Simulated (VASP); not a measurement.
## PtAu: relaxation of the atoms with PBE

Slab: PtAu, a slab with vacuum.

```
Pt Au
1.0
     2.81930    0.00000    0.00000
    -1.40965    2.44158    0.00000
     0.00000    0.00000   26.88351
Pt Au
3 3
Direct
  0.33333 0.66667 0.27898
  0.00000 0.00000 0.45580
  0.66667 0.33333 0.63261
  0.66667 0.33333 0.36739
  0.33333 0.66667 0.54420
  0.00000 0.00000 0.72102
```

```yaml
Program: VASP 6.6.1
Task: relaxation of the atoms
Functional: PBE
Potentials_or_basis: VASP PAW PBE potentials, release 64 (Pt, Au)
Cutoff: 520 eV
k_mesh: 8 × 8 × 1
Occupations: fermi-dirac, width 0.05 eV
Spin: no spin polarisation
Dipole_correction: yes
Atoms_held_fixed_from_0: "[0, 3, 1]"
Further_INCAR_settings: ALGO = Normal; EDIFF = 1e-06; IBRION = 2; EDIFFG = -0.02; NSW = 40
```

| Property | Result |
| --- | --- |
| Energy gained by relaxing | 2.0 meV/atom |
| Ionic steps | 10 |
| Band gap on the k mesh | none (metal or under the smearing width) |

Step by step:
```
step  energy change (eV)  largest force (eV/Å)  pressure (GPa)
   1              0.0000                0.2849            0.22
   2             -0.0042                0.1914            0.12
   3             -0.0070                0.1329           -0.03
   4             -0.0081                0.1327           -0.07
   5             -0.0083                0.1326           -0.10
   6             -0.0090                0.1321           -0.14
   7             -0.0107                0.1309           -0.27
   8             -0.0118                0.1454           -0.51
   9             -0.0119                0.1294           -0.58
  10             -0.0119                0.1345           -0.56
```

Final structure:
```yaml
crystal:
  lattice:
    - [2.81930, 0.00000, 0.00000]
    - [-1.40965, 2.44158, 0.00000]
    - [0.00000, 0.00000, 26.88351]
  atoms:
    - { symbol: Pt, position: [0.33333, 0.66667, 0.27898] }
    - { symbol: Pt, position: [0.00000, 0.00000, 0.45580] }
    - { symbol: Pt, position: [0.66667, 0.33333, 0.63441] }
    - { symbol: Au, position: [0.66667, 0.33333, 0.36739] }
    - { symbol: Au, position: [0.33333, 0.66667, 0.54477] }
    - { symbol: Au, position: [0.00000, 0.00000, 0.72529] }
```

Levels at points of the mesh, in eV from the Fermi level:
| k point | band 29 | band 30 | band 31 | band 32 | band 33 | band 34 |
| --- | --- | --- | --- | --- | --- | --- |
| (0.00, 0.00, 0.00) | -1.85 | -0.62 | -0.62 | -0.36 | -0.36 | -0.17 |
| (0.50, 0.00, 0.00) | 0.58 | 0.60 | 0.65 | 1.58 | 2.05 | 2.21 |

It took 12 min on 1 thread of Intel(R) Xeon(R) Platinum 8488C (Sapphire Rapids) (shared host), peak memory 0.36 GiB.

Spin-orbit coupling is left out, which matters for the levels of Au, Pt.
